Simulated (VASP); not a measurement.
# Ca2Si in VASP: relaxation of the atoms with PBE+D3(BJ)

Aim: the relaxation of the atoms of Ca2Si with PBE+D3(BJ).

All numbers are computed with VASP 6.6.1; they aren't measurements. Logs are shortened: lines on timing, memory, paths and dates and some standing lists are left out, and cuts for length are marked.

### Step 1. The undisturbed slab

The cell holds a slab with vacuum, 9 atoms: a = 5.070 Å, b = 5.070 Å, c = 25.350 Å, α = 90.00°, β = 90.00°, γ = 120.00°.

### Step 2. Relaxation of the atoms, PBE+D3(BJ) (the (1 1 1) slab of Ca2Si, cut from the database cell, not relaxed)

INCAR reads:

```
SYSTEM = Ca2Si
PREC     = Accurate       ! precision mode
ENCUT    = 520            ! plane-wave cutoff, eV
EDIFF    = 1E-6           ! SCF threshold, eV
ISMEAR   = 0              ! smearing method
SIGMA    = 0.05           ! smearing width, eV
LREAL    = .FALSE.        ! projectors in reciprocal space
LASPH    = .TRUE.         ! aspherical terms in the spheres
NELM     = 100            ! most SCF steps
ALGO     = Fast           ! electronic algorithm
ISIF     = 2              ! what is computed and relaxed
LWAVE    = .FALSE.        ! write WAVECAR
LCHARG   = .FALSE.        ! write CHGCAR
LDIPOL   = .TRUE.       
IDIPOL   = 3            
DIPOL    = 0.5 0.5 0.500
GGA      = PE             ! functional
IVDW     = 12             ! dispersion correction
IBRION   = 2              ! ionic algorithm
NSW      = 60             ! ionic steps
EDIFFG   = -0.01          ! ionic threshold
```

KPOINTS reads:

```
Automatic mesh
0
G
  6 6 1
  0 0 0
```

POSCAR reads:

```
Ca2Si
1.0
    5.0702848783      0.0000000000      0.0000000000
   -2.5351424392      4.3909955090      0.0000000000
    0.0000000000      0.0000000000     25.3496756687
Ca Si
6 3
Selective dynamics
Direct
    0.0000000000      0.0000000000      0.2958617735  F F F
    0.3333333333      0.6666666667      0.3775170641  F F F
    0.6666666667      0.3333333333      0.4591723547  F F F
    0.0000000000      0.0000000000      0.5408276453  T T T
    0.3333333333      0.6666666667      0.6224829359  T T T
    0.6666666667      0.3333333333      0.7041382265  T T T
    0.6666666667      0.3333333333      0.3366894188  F F F
    0.3333333333      0.6666666667      0.5000000000  T T T
    0.0000000000      0.0000000000      0.6633105812  T T T
```

Potentials or basis: VASP PAW PBE potentials, release 64 (Ca_sv, Si).

Started as:

```console
$ cat potpaw_PBE.64/Ca_sv/POTCAR potpaw_PBE.64/Si/POTCAR > POTCAR
$ mpirun -np 1 vasp_std > vasp.out
```

OUTCAR:

```text
SYSTEM = Ca2Si
   PREC = Accurate
   ENCUT = 520
   EDIFF = 1E-6
   ISMEAR = 0
   LREAL = .FALSE.
   LASPH = .TRUE.
   NELM = 100
   ISIF = 2
   GGA = PE
   IVDW = 12
   IBRION = 2
   NSW = 60
   EDIFFG = -0.01
 IVDW          = 12

 ion  position               nearest neighbor table
   1  0.000  0.000  0.296-   7 3.10   7 3.10   7 3.10
   2  0.333  0.667  0.378-   8 3.10   7 3.10   7 3.10   7 3.10
   3  0.667  0.333  0.459-   7 3.10   8 3.10   8 3.10   8 3.10
   4  0.000  0.000  0.541-   9 3.10   8 3.10   8 3.10   8 3.10
   5  0.333  0.667  0.622-   8 3.10   9 3.10   9 3.10   9 3.10
   6  0.667  0.333  0.704-   9 3.10   9 3.10   9 3.10
   7  0.667  0.333  0.337-   3 3.10   2 3.10   2 3.10   1 3.10   1 3.10   1 3.10   2 3.10
   8  0.333  0.667  0.500-   2 3.10   5 3.10   3 3.10   3 3.10   4 3.10   4 3.10   4 3.10   3 3.10

   9  0.000  0.000  0.663-   4 3.10   5 3.10   6 3.10   5 3.10   6 3.10   6 3.10   5 3.10

  LATTYP: Found a hexagonal cell.
 ALAT       =     5.0702848783
 C/A-ratio  =     4.9996551036

  Lattice vectors:

 A1 = (   5.0702848783,   0.0000000000,   0.0000000000)
 A2 = (  -2.5351424392,   4.3909955090,   0.0000000000)
 A3 = (   0.0000000000,   0.0000000000,  25.3496756687)

Analysis of symmetry for initial positions (statically):
=====================================================================
 Subroutine PRICEL returns:
 Original cell was already a primitive cell.

 Routine SETGRP: Setting up the symmetry group for a
 hexagonal supercell.

 Subroutine GETGRP returns: Found 12 space group operations
 (whereof  6 operations were pure point group operations)
 out of a pool of 24 trial point group operations.

The static configuration has the point symmetry C_3v.
 The point group associated with its full space group is D_3d.

Analysis of symmetry for dynamics (positions and initial velocities):
=====================================================================
 Subroutine PRICEL returns:
 Original cell was already a primitive cell.

 Routine SETGRP: Setting up the symmetry group for a
 hexagonal supercell.

 Subroutine GETGRP returns: Found 12 space group operations
 (whereof  6 operations were pure point group operations)
 out of a pool of 24 trial point group operations.

The dynamic configuration has the point symmetry C_3v.
 The point group associated with its full space group is D_3d.

Analysis of constrained symmetry for selective dynamics:
=====================================================================
 Subroutine PRICEL returns:
 Original cell was already a primitive cell.

 Routine SETGRP: Setting up the symmetry group for a
 hexagonal supercell.

 Subroutine GETGRP returns: Found  6 space group operations
 (whereof  6 operations were pure point group operations)
 out of a pool of 24 trial point group operations.

The constrained configuration has the point symmetry C_3v.

 Subroutine INISYM returns: Found  6 space group operations
 (whereof  6 operations are pure point group operations),
 and found     1 'primitive' translations

----------------------------------------------------------------------------------------

                                     Primitive cell

  volume of cell :     564.3750

  direct lattice vectors                    reciprocal lattice vectors
     5.070284878  0.000000000  0.000000000     0.197227577  0.113869395  0.000000000
    -2.535142439  4.390995509  0.000000000     0.000000000  0.227738789  0.000000000
     0.000000000  0.000000000 25.349675669     0.000000000  0.000000000  0.039448236

  length of vectors
     5.070284878  5.070284878 25.349675669     0.227738789  0.227738789  0.039448236

  position of ions in fractional coordinates (direct lattice)
     0.000000000  0.000000000  0.295861774
     0.333333333  0.666666667  0.377517064
     0.666666667  0.333333333  0.459172355
     0.000000000  0.000000000  0.540827645
     0.333333333  0.666666667  0.622482936
     0.666666667  0.333333333  0.704138226
     0.666666667  0.333333333  0.336689419
     0.333333333  0.666666667  0.500000000
     0.000000000  0.000000000  0.663310581

  ion indices of the primitive-cell ions
[... 45 lines left out ...]
  0.333333  0.333333  0.000000      2.000000
   k-points           NKPTS =      7   k-points in BZ     NKDIM =      7   number of bands    NBANDS=     43
   number of dos      NEDOS =    301   number of ions     NIONS =      9
   total plane-waves  NPLWV = 307200
   dimension x,y,z NGX =    40 NGY =   40 NGZ =  192
   dimension x,y,z NGXF=    80 NGYF=   80 NGZF=  384
   ions per type =               6   3
   NGX,Y,Z   is equivalent  to a cutoff of  13.12, 13.12, 12.59 a.u.
   NGXF,Y,Z  is equivalent  to a cutoff of  26.23, 26.23, 25.18 a.u.
 SYSTEM =  Ca2Si
   PREC   = accura    normal or accurate (medium, high low for compatibility)
   ISTART =      0    job   : 0-new  1-cont  2-samecut
   ICHARG =      2    charge: 1-file 2-atom 10-const
   ISPIN  =      1    spin polarized calculation?
   LNONCOLLINEAR =      F non collinear calculations
   LSORBIT =      F    spin-orbit coupling
   LASPH  =      T    aspherical Exc in radial PAW
   ENCUT  =  520.0 eV  38.22 Ry    6.18 a.u.   9.43  9.43 47.13*2*pi/ulx,y,z
   NELM   =    100;   NELMIN=  2; NELMDL= -5     # of ELM steps
   EDIFF  = 0.1E-05   stopping-criterion for ELM
   LREAL  =      F    real-space projection
   EDIFFG = -.1E-01   stopping-criterion for IOM
   NSW    =     60    number of steps for IOM
   IBRION =      2    ionic relax: 0-MD 1-quasi-New 2-CG
   NFREE  =      1    steps in history (QN), initial steepest desc. (CG)
   ISIF   =      2    stress and relaxation
   ISYM   =      2    0-nonsym 1-usesym 2-fastsym
   POTIM  = 0.5000    time-step for ionic-motion
   TEBEG  =    0.0;   TEEND  =   0.0 temperature during run
   PSTRESS=    0.0 pullay stress
   NELECT =      72.0000    total number of electrons
   NUPDOWN=      -1.0000    fix difference up-down
   EMIN   =  10.00;   EMAX   =-10.00  energy-range for DOS
   EFERMI =   0.00;   METHOD = LEGACY
   ISMEAR =     0;   SIGMA  =   0.05  broadening in eV -4-tet -1-fermi 0-gaus
   EFERMI_NEDOS =   21; number of points for ismear=-14 and -15
   IALGO  =     68    algorithm
   IMIX   =      4    mixing-type and parameters
     AMIX     =   0.40;   BMIX     =  1.00
     AMIX_MAG =   1.60;   BMIX_MAG =  1.00
  volume/ion in A,a.u.               =      62.71       423.18
  Fermi-wavevector in a.u.,A,eV,Ry     =   0.824131  1.557382  9.240974  0.679192
  Thomas-Fermi vector in A             =   1.935763
   LORBIT       =      0    0 simple, 1 ext, 2 COOP (PROOUT), +10 PAW based schemes
   GGA     = PE    functional components
   LHFCALC =     F    Hartree Fock is set to
   AEXX    =    0.0000 exact exchange contribution
   IVDW    =    12    specifies the selected vdW correction
   LEPSILON=     F    determine dielectric tensor
   LRPA    =     F    only Hartree local field effects (RPA)
 conjugate gradient relaxation of ions
 non-spin polarized calculation
 RMM-DIIS sequential band-by-band and
 Gauss-broadening in eV      SIGMA  =   0.05
  energy-cutoff  :      520.00
  volume of cell :      564.37
 maximum number of plane-waves:     15254
 NGX is ok and might be reduce to    40
   NGX = 19   NGY = 19   NGZ = 95

 dipolmoment           0.000000      0.000000     -0.000020 electrons x Angstroem

--------------------------------------- Ionic step        1  -------------------------------------------

 number of electron      72.0000001 magnetization

 Free energy of the ion-electron system (eV)
  ---------------------------------------------------
  ext. energy  EPLUGINS =         0.00000000
  ---------------------------------------------------
  free energy    TOTEN  =       -30.48680746 eV

  energy without entropy =      -30.48680746  energy(sigma->0) =      -30.48680746

------------------------ aborting loop because EDIFF is reached ----------------------------------------

 Edisp (eV)   -1.95787

 E8    (eV) :    -0.9551
[... 85 lines left out ...]
--------------------------------------- Ionic step        3  -------------------------------------------

 number of electron      71.9999999 magnetization

 E-fermi :   0.0411     XC(G=0):  -4.7407

 val. band max:       -0.2435275663   @ k =   0.3333   0.3333   0.0000
 cond. band min:       0.4608002690   @ k =   0.5000   0.0000   0.0000
 fundamental gap:      0.7043278354
 Fermi energy:         0.0411334387

 k-point     1 :       0.0000    0.0000    0.0000
  band No.  band energies     occupation
      1     -41.7295      2.00000
      2     -41.6305      2.00000
      3     -40.9050      2.00000
      4     -40.8845      2.00000
      5     -40.8575      2.00000
      6     -40.8364      2.00000
[... 351 lines left out ...]
  FREE ENERGIE OF THE ION-ELECTRON SYSTEM (eV)
  ---------------------------------------------------
  free  energy   TOTEN  =       -32.4501090456 eV

  energy  without entropy=      -32.4501090456  energy(sigma->0) =      -32.45010905

 vacuum level on the upper side and lower side of the slab       (xc-potential included)        -0.044        -0.213

[... ionic steps 4 to 9 ...]

--------------------------------------- Ionic step       10  -------------------------------------------

 number of electron      72.0000000 magnetization

------------------------ aborting loop because EDIFF is reached ----------------------------------------
[... 89 lines left out ...]
--------------------------------------- Ionic step       12  -------------------------------------------

 number of electron      72.0000000 magnetization

 dipolmoment           0.000000      0.000000      0.013258 electrons x Angstroem

 Free energy of the ion-electron system (eV)
  ---------------------------------------------------
  ext. energy  EPLUGINS =         0.00000000
  ---------------------------------------------------
  free energy    TOTEN  =       -30.48000562 eV

  energy without entropy =      -30.48000562  energy(sigma->0) =      -30.48000562

 E-fermi :  -0.0152     XC(G=0):  -4.7151

 val. band max:       -0.2665100328   @ k =   0.3333   0.3333   0.0000
 cond. band min:       0.4254380266   @ k =   0.5000   0.0000   0.0000
 fundamental gap:      0.6919480594
 Fermi energy:        -0.0151818091

 k-point     1 :       0.0000    0.0000    0.0000
  band No.  band energies     occupation
      1     -41.7111      2.00000
      2     -41.6403      2.00000
      3     -40.9105      2.00000
      4     -40.8853      2.00000
      5     -40.8290      2.00000
      6     -40.8220      2.00000
[... 311 lines left out ...]
     42       2.1546      0.00000
     43       2.2603      0.00000

------------------------ aborting loop because EDIFF is reached ----------------------------------------

 vacuum level on the upper side and lower side of the slab       (xc-potential included)         0.047        -0.060

 Edisp (eV)   -1.97868

 E8    (eV) :    -0.9657

  FORCE on cell =-STRESS in cart. coord.  units (eV):
  Direction    XX          YY          ZZ          XY          YZ          ZX
  --------------------------------------------------------------------------------------
  -------------------------------------------------------------------------------------
  Total      -4.85901    -4.85901    -0.46446     0.00000     0.00000    -0.00000
  in kB     -13.79402   -13.79402    -1.31854     0.00000     0.00000    -0.00000
  external pressure =       -9.64 kB  Pullay stress =        0.00 kB
[... 24 lines left out ...]
  FREE ENERGIE OF THE ION-ELECTRON SYSTEM (eV)
  ---------------------------------------------------
  free  energy   TOTEN  =       -32.4586815636 eV

  energy  without entropy=      -32.4586815636  energy(sigma->0) =      -32.45868156

 reached required accuracy - stopping structural energy minimisation

 vacuum level on the upper side and lower side of the slab         2.618         2.493
```

It took 25 min on 1 thread of Intel Xeon 6975P-C (Granite Rapids), shared host; peak memory 0.76 GiB.

What came out:

```
Free energy                : -32.4587 eV
Energy gained by relaxing  : 1.6 meV/atom
Ionic steps                : 12
Band gap on the k mesh     : 0.69 eV, indirect (least direct gap 0.73 eV)
Dispersion energy per atom : -0.220 eV
```

The path:
```tsv
step	energy change (eV)	largest force (eV/Å)	pressure (GPa)
1	0.0000	0.1692	-1.16
2	-0.0020	0.1690	-1.15
3	-0.0054	0.1696	-1.13
4	-0.0057	0.1698	-1.13
5	-0.0069	0.1695	-1.11
6	-0.0087	0.1698	-1.08
7	-0.0088	0.1702	-1.07
8	-0.0099	0.1695	-1.06
9	-0.0117	0.1698	-1.02
10	-0.0118	0.1695	-1.00
11	-0.0130	0.1701	-0.99
12	-0.0140	0.1710	-0.96
```

Final structure:
```cif
data_structure
_symmetry_space_group_name_H-M 'P 1'
_symmetry_Int_Tables_number 1
_cell_length_a 5.0703
_cell_length_b 5.0703
_cell_length_c 25.3497
_cell_angle_alpha 90.000
_cell_angle_beta 90.000
_cell_angle_gamma 120.000
_cell_volume 564.37
loop_
_atom_site_label
_atom_site_type_symbol
_atom_site_fract_x
_atom_site_fract_y
_atom_site_fract_z
_atom_site_occupancy
Ca1 Ca 0.00000 0.00000 0.29586 1
Ca2 Ca 0.33333 0.66667 0.37752 1
Ca3 Ca 0.66667 0.33333 0.45917 1
Ca4 Ca 0.00000 0.00000 0.53864 1
Ca5 Ca 0.33333 0.66667 0.61874 1
Ca6 Ca 0.66667 0.33333 0.69772 1
Si1 Si 0.66667 0.33333 0.33669 1
Si2 Si 0.33333 0.66667 0.49853 1
Si3 Si 0.00000 0.00000 0.66038 1
```
